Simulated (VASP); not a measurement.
# CdSnAs2 (P-4m2) in VASP: notebook

Runs on CdSnAs2. Level: PBEsol. Tasks: single point.

Program: VASP 6.6.1. These are calculated values, not measurements. Logs are shortened: lines on timing, memory, paths and dates and some standing lists are left out, and cuts for length are marked.

### 1 The cell of the first run

The structure is tetragonal, space group P-4m2 (No. 115). Conventional cell: a = 4.359 Å, b = 4.359 Å, c = 6.192 Å, α = 90.00°, β = 90.00°, γ = 90.00°. Within 3.5 Å of Cd (site symmetry -4m2) lie 4 As at 2.67 Å. Sn (site symmetry -4m2) has 4 As at 2.68 Å within 3.5 Å. As (site symmetry 2mm) has 2 Cd at 2.67 Å and 2 Sn at 2.68 Å within 3.5 Å.

### 2 Single point, PBEsol

Contents of INCAR:

```
  ALGO = Normal
  EDIFF = 1E-6
  ENCUT = 500
  GGA = PS
  GGA_COMPAT = False
  ISIF = 2
  ISMEAR = -1
  LASPH = True
  LCHARG = True
  LELF = True
  LREAL = False
  LVHAR = True
  LWAVE = False
  NBANDS = 26
  NELM = 120
  PREC = Accurate
  SIGMA = 0.1
```

Contents of KPOINTS:

```
k-points
0
Gamma
  4 4 4
```

Contents of POSCAR:

```
CdSnAs2
1.0
    4.3585440000      0.0000000000      0.0000000000
    0.0000000000      4.3585440000      0.0000000000
    0.0000000000      0.0000000000      6.1924610000
Cd Sn As
1 1 2
Direct
    0.0000000000      0.0000000000      0.0000000000
    0.5000000000      0.5000000000      0.5000000000
    0.0000000000      0.5000000000      0.2482160001
    0.5000000000      0.0000000000      0.7517839999
```

Potentials or basis: VASP PAW PBE potentials, release 64 (Cd, Sn_d, As).

Launch:

```
> cat potpaw_PBE.64/Cd/POTCAR potpaw_PBE.64/Sn_d/POTCAR potpaw_PBE.64/As/POTCAR > POTCAR
> mpirun -np 1 vasp_std > vasp.out
```

OUTCAR:

```text
EDIFF = 1E-6
   ENCUT = 500
   GGA = PS
   ISIF = 2
   ISMEAR = -1
   LASPH = True
   LREAL = False
   NELM = 120
   PREC = Accurate

 ion  position               nearest neighbor table
   1  0.000  0.000  0.000-   3 2.67   4 2.67   3 2.67   4 2.67
   2  0.500  0.500  0.500-   3 2.68   4 2.68   4 2.68   3 2.68
   3  0.000  0.500  0.248-   1 2.67   1 2.67   2 2.68   2 2.68
   4  0.500  0.000  0.752-   1 2.67   1 2.67   2 2.68   2 2.68

  LATTYP: Found a simple tetragonal cell.
 ALAT       =     4.3585440000
 C/A-ratio  =     1.4207636770

  Lattice vectors:

 A1 = (   4.3585440000,   0.0000000000,   0.0000000000)
 A2 = (   0.0000000000,   4.3585440000,   0.0000000000)
 A3 = (   0.0000000000,   0.0000000000,   6.1924610000)

Analysis of symmetry for initial positions (statically):
=====================================================================
 Subroutine PRICEL returns:
 Original cell was already a primitive cell.

 Routine SETGRP: Setting up the symmetry group for a
 simple tetragonal supercell.

 Subroutine GETGRP returns: Found  8 space group operations
 (whereof  8 operations were pure point group operations)
 out of a pool of 16 trial point group operations.

The static configuration has the point symmetry D_2d.

Analysis of symmetry for dynamics (positions and initial velocities):
=====================================================================
 Subroutine PRICEL returns:
 Original cell was already a primitive cell.

 Routine SETGRP: Setting up the symmetry group for a
 simple tetragonal supercell.

 Subroutine GETGRP returns: Found  8 space group operations
 (whereof  8 operations were pure point group operations)
 out of a pool of 16 trial point group operations.

The dynamic configuration has the point symmetry D_2d.

 Subroutine INISYM returns: Found  8 space group operations
 (whereof  8 operations are pure point group operations),
 and found     1 'primitive' translations

----------------------------------------------------------------------------------------

                                     Primitive cell

  volume of cell :     117.6376

  direct lattice vectors                    reciprocal lattice vectors
     4.358544000  0.000000000  0.000000000     0.229434417  0.000000000  0.000000000
     0.000000000  4.358544000  0.000000000     0.000000000  0.229434417  0.000000000
     0.000000000  0.000000000  6.192461000     0.000000000  0.000000000  0.161486685

  length of vectors
     4.358544000  4.358544000  6.192461000     0.229434417  0.229434417  0.161486685

  position of ions in fractional coordinates (direct lattice)
     0.000000000  0.000000000  0.000000000
     0.500000000  0.500000000  0.500000000
     0.000000000  0.500000000  0.248216000
     0.500000000  0.000000000  0.751784000

  ion indices of the primitive-cell ions
   primitive index   ion index
                 1           1
                 2           2
                 3           3
                 4           4

----------------------------------------------------------------------------------------

 KPOINTS: k-points

Automatic generation of k-mesh.
 Grid dimensions read from file:
 generate k-points for:    4    4    4

 Generating k-lattice:

  Cartesian coordinates                     Fractional coordinates (reciprocal lattice)
     0.057358604  0.000000000  0.000000000     0.250000000  0.000000000  0.000000000
     0.000000000  0.057358604  0.000000000     0.000000000  0.250000000  0.000000000
     0.000000000  0.000000000  0.040371671     0.000000000  0.000000000  0.250000000

  Length of vectors
     0.057358604  0.057358604  0.040371671

  Shift w.r.t. Gamma in fractional coordinates (k-lattice)
     0.000000000  0.000000000  0.000000000

 Subroutine IBZKPT returns following result:
 ===========================================

 Found     18 irreducible k-points:

 Following reciprocal coordinates:
            Coordinates               Weight
  0.000000  0.000000  0.000000      1.000000
  0.250000  0.000000  0.000000      4.000000
  0.500000  0.000000  0.000000      2.000000
  0.250000  0.250000  0.000000      4.000000
  0.500000  0.250000  0.000000      4.000000
  0.500000  0.500000  0.000000      1.000000
[... 10 lines left out ...]
  0.500000  0.250000  0.500000      4.000000
  0.500000  0.500000  0.500000      1.000000
   k-points           NKPTS =     18   k-points in BZ     NKDIM =     18   number of bands    NBANDS=     26
   number of dos      NEDOS =    301   number of ions     NIONS =      4
   total plane-waves  NPLWV =  49152
   dimension x,y,z NGX =    32 NGY =   32 NGZ =   48
   dimension x,y,z NGXF=    64 NGYF=   64 NGZF=   96
   ions per type =               1   1   2
   NGX,Y,Z   is equivalent  to a cutoff of  12.21, 12.21, 12.89 a.u.
   NGXF,Y,Z  is equivalent  to a cutoff of  24.41, 24.41, 25.77 a.u.
 SYSTEM =  unknown system
   PREC   = accura    normal or accurate (medium, high low for compatibility)
   ISTART =      0    job   : 0-new  1-cont  2-samecut
   ICHARG =      2    charge: 1-file 2-atom 10-const
   ISPIN  =      1    spin polarized calculation?
   LNONCOLLINEAR =      F non collinear calculations
   LSORBIT =      F    spin-orbit coupling
   LASPH  =      T    aspherical Exc in radial PAW
   ENCUT  =  500.0 eV  36.75 Ry    6.06 a.u.   7.95  7.95 11.29*2*pi/ulx,y,z
   NELM   =    120;   NELMIN=  2; NELMDL= -5     # of ELM steps
   EDIFF  = 0.1E-05   stopping-criterion for ELM
   LREAL  =      F    real-space projection
   EDIFFG = 0.1E-04   stopping-criterion for IOM
   NSW    =      0    number of steps for IOM
   IBRION =     -1    ionic relax: 0-MD 1-quasi-New 2-CG
   NFREE  =      0    steps in history (QN), initial steepest desc. (CG)
   ISIF   =      2    stress and relaxation
   ISYM   =      2    0-nonsym 1-usesym 2-fastsym
   POTIM  = 0.5000    time-step for ionic-motion
   TEBEG  =    0.0;   TEEND  =   0.0 temperature during run
   PSTRESS=    0.0 pullay stress
   NELECT =      36.0000    total number of electrons
   NUPDOWN=      -1.0000    fix difference up-down
   EMIN   =  10.00;   EMAX   =-10.00  energy-range for DOS
   EFERMI =   0.00;   METHOD = LEGACY
   ISMEAR =    -1;   SIGMA  =   0.10  broadening in eV -4-tet -1-fermi 0-gaus
   EFERMI_NEDOS =   21; number of points for ismear=-14 and -15
   IALGO  =     38    algorithm
   IMIX   =      4    mixing-type and parameters
     AMIX     =   0.40;   BMIX     =  1.00
     AMIX_MAG =   1.60;   BMIX_MAG =  1.00
  volume/ion in A,a.u.               =      29.41       198.46
  Fermi-wavevector in a.u.,A,eV,Ry     =   1.103215  2.084775 16.559434  1.217084
  Thomas-Fermi vector in A             =   2.239670
   LORBIT       =      0    0 simple, 1 ext, 2 COOP (PROOUT), +10 PAW based schemes
   GGA     = PS    functional components
   LHFCALC =     F    Hartree Fock is set to
   AEXX    =    0.0000 exact exchange contribution
   IVDW    =     0    specifies the selected vdW correction
   LEPSILON=     F    determine dielectric tensor
   LRPA    =     F    only Hartree local field effects (RPA)
 non-spin polarized calculation
  energy-cutoff  :      500.00
  volume of cell :      117.64
 maximum number of plane-waves:      3048
 NGX is ok and might be reduce to    32
   NGX = 15   NGY = 15   NGZ = 23

 number of electron      35.9999989 magnetization

 Free energy of the ion-electron system (eV)
  ---------------------------------------------------
  ext. energy  EPLUGINS =         0.00000000
  ---------------------------------------------------
  free energy    TOTEN  =       -15.81588328 eV

  energy without entropy =      -15.79120118  energy(sigma->0) =      -15.80354223

 E-fermi :   2.8567     XC(G=0):  -9.0434

 val. band max:        2.7491668614   @ k =   0.2500   0.0000   0.0000
 cond. band min:       2.9202377523   @ k =   0.0000   0.0000   0.0000
 fundamental gap:      0.1710708909
 Fermi energy:         2.8567179413

 k-point     1 :       0.0000    0.0000    0.0000
  band No.  band energies     occupation
      1     -18.6923      2.00000
      2     -18.6923      2.00000
      3     -18.6905      2.00000
      4     -18.6746      2.00000
      5     -18.6333      2.00000
      6      -9.0116      2.00000
[... 18 lines left out ...]
     25       9.8177      0.00000
     26      11.5458      0.00000

 k-point     2 :       0.2500    0.0000    0.0000
  band No.  band energies     occupation
      1     -18.6990      2.00000
      2     -18.6920      2.00000
      3     -18.6830      2.00000
      4     -18.6718      2.00000
      5     -18.6349      2.00000
      6      -8.7150      2.00000
[... 18 lines left out ...]
     25       9.8290      0.00000
     26      10.1169      0.00000

 k-point     3 :       0.5000    0.0000    0.0000
  band No.  band energies     occupation
      1     -18.7035      2.00000
      2     -18.6918      2.00000
      3     -18.6800      2.00000
      4     -18.6667      2.00000
      5     -18.6365      2.00000
      6      -8.2520      2.00000
[... 18 lines left out ...]
     25       8.3087      0.00000
     26       9.2306      0.00000

 k-point     4 :       0.2500    0.2500    0.0000
  band No.  band energies     occupation
      1     -18.6991      2.00000
      2     -18.6977      2.00000
      3     -18.6737      2.00000
      4     -18.6713      2.00000
      5     -18.6366      2.00000
      6      -8.4246      2.00000
[... 18 lines left out ...]
     25       8.6993      0.00000
     26       9.3564      0.00000
[... 322 lines left out ...]
      1     -18.6992      2.00000
      2     -18.6977      2.00000
      3     -18.6737      2.00000
      4     -18.6712      2.00000
      5     -18.6366      2.00000
      6      -8.2803      2.00000
[... 18 lines left out ...]
     25       8.4924      0.00000
     26       8.7648      0.00000

 k-point    17 :       0.5000    0.2500    0.5000
  band No.  band energies     occupation
      1     -18.7033      2.00000
      2     -18.6981      2.00000
      3     -18.6715      2.00000
      4     -18.6650      2.00000
      5     -18.6384      2.00000
      6      -7.9650      2.00000
[... 18 lines left out ...]
     25       8.8481      0.00000
     26      10.3361      0.00000

 k-point    18 :       0.5000    0.5000    0.5000
  band No.  band energies     occupation
      1     -18.7029      2.00000
      2     -18.7029      2.00000
      3     -18.6681      2.00000
      4     -18.6597      2.00000
      5     -18.6401      2.00000
      6      -7.6086      2.00000
[... 18 lines left out ...]
     25       8.1776      0.00000
     26       8.9938      0.00000

------------------------ aborting loop because EDIFF is reached ----------------------------------------

  FORCE on cell =-STRESS in cart. coord.  units (eV):
  Direction    XX          YY          ZZ          XY          YZ          ZX
  --------------------------------------------------------------------------------------
  -------------------------------------------------------------------------------------
  Total       -1.4967024     -1.4967024     -1.5816345      0.0000000      0.0000000      0.0000000
  in kB      -20.3844912    -20.3844912    -21.5412332      0.0000000      0.0000000      0.0000000
  external PRESSURE =     -20.7700719 kB  Pullay stress =       0.0000000 kB

 VOLUME and BASIS-vectors are now :
 -----------------------------------------------------------------------------
  energy-cutoff  :      500.00
  volume of cell :      117.64
      direct lattice vectors                 reciprocal lattice vectors
     4.358544000  0.000000000  0.000000000     0.229434417  0.000000000  0.000000000
     0.000000000  4.358544000  0.000000000     0.000000000  0.229434417  0.000000000
     0.000000000  0.000000000  6.192461000     0.000000000  0.000000000  0.161486685

 POSITION                                       TOTAL-FORCE (eV/Angst)
 -----------------------------------------------------------------------------------
      0.00000      0.00000      0.00000         0.000000      0.000000      0.000000
      2.17927      2.17927      3.09623        -0.000000     -0.000000      0.000000
      0.00000      2.17927      1.53707        -0.000000      0.000000     -0.109739
      2.17927      0.00000      4.65539        -0.000000      0.000000      0.109739
 -----------------------------------------------------------------------------------
    total drift:                                0.000000      0.000000     -0.000000

  FREE ENERGIE OF THE ION-ELECTRON SYSTEM (eV)
  ---------------------------------------------------
  free  energy   TOTEN  =       -15.8158832788 eV

  energy  without entropy=      -15.7912011837  energy(sigma->0) =      -15.80354223
```

It took 74 s on 1 thread of Intel Xeon 8259CL, shared host; peak memory 0.24 GiB.

What came out:

- Free energy: -15.8159 eV
- Pressure: -2.1 GPa
- Largest force: 0.110 eV/Å
- Band gap on the k mesh: zero (bands 18 and 19 overlap by 0.33 eV)

Forces in eV/Å, atoms in the order of the input:
```
Cd   0.000  0.000  0.000
Sn   0.000  0.000  0.000
As   0.000  0.000 -0.110
As   0.000  0.000  0.110
```

Stress tensor (GPa, compression positive):
```
-2.04  0.00  0.00
 0.00 -2.04  0.00
 0.00  0.00 -2.15
```

Caveat: the k points lie up to 0.36 Å⁻¹ apart; semilocal functionals underestimate gaps, and a narrow one can read as zero; the PAW data sets were made with another functional, which shifts forces and pressure a little; spin-orbit coupling is left out, which moves the levels of the heavy elements.

### 3 Single point, PBEsol, non-collinear spin, zero start, spin-orbit coupling

Contents of INCAR:

```
SYSTEM = CdSnAs2
PREC = Accurate
ENCUT = 500
EDIFF = 1E-6
ISMEAR = -1
SIGMA = 0.1
LREAL = .FALSE.
LASPH = .TRUE.
NELM = 200
ALGO = Normal
ISIF = 2
LWAVE = .FALSE.
LCHARG = .FALSE.
MAGMOM = 0 0 0 0 0 0 0 0 0 0 0 0
LORBIT = 11
LSORBIT = .TRUE.
GGA_COMPAT = .FALSE.
LORBMOM = .TRUE.
GGA = PS
NBANDS = 50
```

Contents of KPOINTS:

```
Automatic mesh
0
G
  4 4 4
  0 0 0
```

POSCAR is that of step 2.

Potentials or basis: VASP PAW PBE potentials, release 64 (Cd, Sn_d, As).

Launch:

```
> cat potpaw_PBE.64/Cd/POTCAR potpaw_PBE.64/Sn_d/POTCAR potpaw_PBE.64/As/POTCAR > POTCAR
> mpirun -np 1 vasp_ncl > vasp.out
```

OUTCAR:

```text
SYSTEM = CdSnAs2
   PREC = Accurate
   ENCUT = 500
   EDIFF = 1E-6
   ISMEAR = -1
   LREAL = .FALSE.
   LASPH = .TRUE.
   NELM = 200
   ISIF = 2
   LORBIT = 11
   LSORBIT = .TRUE.
   GGA = PS

 ion  position               nearest neighbor table
   1  0.000  0.000  0.000-   3 2.67   4 2.67   3 2.67   4 2.67
   2  0.500  0.500  0.500-   3 2.68   4 2.68   4 2.68   3 2.68
   3  0.000  0.500  0.248-   1 2.67   1 2.67   2 2.68   2 2.68
   4  0.500  0.000  0.752-   1 2.67   1 2.67   2 2.68   2 2.68

  LATTYP: Found a simple tetragonal cell.
 ALAT       =     4.3585440000
 C/A-ratio  =     1.4207636770

  Lattice vectors:

 A1 = (   4.3585440000,   0.0000000000,   0.0000000000)
 A2 = (   0.0000000000,   4.3585440000,   0.0000000000)
 A3 = (   0.0000000000,   0.0000000000,   6.1924610000)

Analysis of symmetry for initial positions (statically):
=====================================================================
[... 1414 lines left out ...]
     0.0000000     0.0000000     0.0000000     0.0000000     0.0000000     0.0000000     0.0000000

 total charge

# of ion       s       p       d       tot
------------------------------------------
    1        0.490   0.342   9.508  10.340
    2        1.154   1.065  10.010  12.229
    3        1.241   1.486   0.022   2.748
    4        1.241   1.486   0.022   2.748
--------------------------------------------------
tot          4.126   4.379  19.561  28.066

 magnetization (x)

# of ion       s       p       d       tot
------------------------------------------
    1        0.000   0.000   0.000   0.000
    2        0.000   0.000   0.000   0.000
    3        0.000   0.000   0.000   0.000
    4       -0.000   0.000   0.000  -0.000
--------------------------------------------------
tot         -0.000   0.000   0.000  -0.000

 magnetization (y)

# of ion       s       p       d       tot
------------------------------------------
    1        0.000   0.000   0.000   0.000
    2        0.000   0.000   0.000   0.000
    3        0.000   0.000   0.000   0.000
    4        0.000   0.000  -0.000   0.000
--------------------------------------------------
tot          0.000   0.000  -0.000   0.000

 magnetization (z)

# of ion       s       p       d       tot
------------------------------------------
    1        0.000  -0.000   0.000  -0.000
    2        0.000  -0.000   0.000   0.000
    3        0.000  -0.000   0.000  -0.000
    4        0.000  -0.000   0.000  -0.000
--------------------------------------------------
tot          0.000  -0.000   0.000  -0.000
```

stdout:

```text
POSCAR found type information on POSCAR CdSnAs
 POSCAR found :  3 types and       4 ions
 scaLAPACK will be used
 -----------------------------------------------------------------------------
|                                                                             |
|                                                                             |
|     You enforced a specific xc type in the INCAR file but a different       |
|     I HOPE YOU KNOW WHAT YOU ARE DOING!                                     |
|                                                                             |
 -----------------------------------------------------------------------------

 LDA part: xc-table for (Slater+PW92), standard interpolation
 POSCAR, INCAR and KPOINTS ok, starting setup
 FFT: planning ... GRIDC
 FFT: planning ... GRID_SOFT
 FFT: planning ... GRID
 WAVECAR not read
 entering main loop
```

Run time: 6.3 min. Hardware: 1 thread of Intel Xeon 8259CL, shared host; peak memory 0.49 GiB.

Results:

```yaml
Free_energy: -15.9262 eV
Pressure: -2.1 GPa
Largest_force: 0.113 eV/Å
Net_moment: 0.00 μB per cell
Valence_electrons_inside_the_program's_atomic_spheres: Cd 10.34; Sn 12.23; As 2.75
```

Forces in eV/Å, atoms in the order of the input:
```
Cd   0.000  0.000  0.000
Sn   0.000  0.000  0.000
As   0.000  0.000 -0.113
As   0.000  0.000  0.113
```

Moments on the atoms (μB; x, y, z):
```
Cd  0.00 0.00 0.00
Sn  0.00 0.00 0.00
As  0.00 0.00 0.00
As  0.00 0.00 0.00
```

Caveat: the k points lie up to 0.36 Å⁻¹ apart; the PAW data sets were made with another functional, which shifts forces and pressure a little.

The gap in the log of VASP goes by the Fermi energy; the results here count the filled bands.